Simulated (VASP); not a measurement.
## TiRh: relaxation of volume and atoms at fixed shape with PBEsol

Crystal: TiRh.

```
Ti Rh
1.0
     3.11520    0.00000    0.00000
     0.00000    3.11520    0.00000
     0.00000    0.00000    3.11520
Ti Rh
1 1
Cartesian
  1.5576 1.5576 1.5576
  0.0000 0.0000 0.0000
```

- Program: VASP 6.6.1
- Task: relaxation of volume and atoms at fixed shape
- Functional: PBEsol
- Potentials or basis: VASP PAW PBE potentials, release 64 (Ti_sv, Rh_pv)
- Cutoff: 500 eV
- k mesh: 6 × 6 × 6
- Occupations: fermi-dirac, width 0.05 eV
- Spin: no spin polarisation
- Dipole correction: no
- Further INCAR settings: ALGO = Normal; EDIFF = 1e-07; IBRION = 2; EDIFFG = -0.02; NSW = 80; ISIF = 8

* Relaxed volume: 14.52 Å³/atom
* Relaxed cell: a = 3.073 Å, b = 3.073 Å, c = 3.073 Å, α = 90.00°, β = 90.00°, γ = 90.00°
* Space group after relaxing (to 0.05 Å): Pm-3m (No. 221)
* Energy gained by relaxing: 15.4 meV/atom
* Ionic steps: 3
* Pressure after relaxing: -0.2 GPa

Step by step:
| step | energy change (eV) | largest force (eV/Å) | pressure (GPa) | volume (Å³) |
| --- | --- | --- | --- | --- |
| 1 | 0.0000 | 0.0000 | -7.77 | 30.23 |
| 2 | 0.0567 | 0.0000 | 15.87 | 27.14 |
| 3 | -0.0308 | 0.0000 | -0.18 | 29.03 |

Final structure:
```cif
data_structure
_symmetry_space_group_name_H-M 'P 1'
_symmetry_Int_Tables_number 1
_cell_length_a 3.0735
_cell_length_b 3.0735
_cell_length_c 3.0735
_cell_angle_alpha 90.000
_cell_angle_beta 90.000
_cell_angle_gamma 90.000
_cell_volume 29.03
loop_
_atom_site_label
_atom_site_type_symbol
_atom_site_fract_x
_atom_site_fract_y
_atom_site_fract_z
_atom_site_occupancy
Ti1 Ti 0.50000 0.50000 0.50000 1
Rh1 Rh 0.00000 0.00000 0.00000 1
```

Levels at points of the mesh, in eV from the Fermi level:
```tsv
k point	band 9	band 10	band 11	band 12	band 13	band 14	band 15	band 16	band 17
(0.00, 0.00, 0.00)	-5.35	-5.35	-2.36	-2.36	-2.36	0.87	0.87	2.63	2.63
(0.50, 0.00, 0.00)	-4.04	-3.58	-2.66	-2.66	-1.68	-1.15	0.34	0.34	0.65
(0.50, 0.50, 0.00)	-5.21	-3.72	-3.72	-0.77	0.03	0.80	0.80	1.29	2.49
(0.50, 0.50, 0.50)	-4.09	-4.09	-1.83	-1.83	-1.83	-0.71	-0.71	2.57	2.57
```

It took 19 s on 1 thread of Intel(R) Xeon(R) Platinum 8375C CPU @ 2.90GHz (Ice Lake) (shared host), peak memory 0.15 GiB.

Caveat: the PAW data sets were made with another functional, which shifts forces and pressure a little.
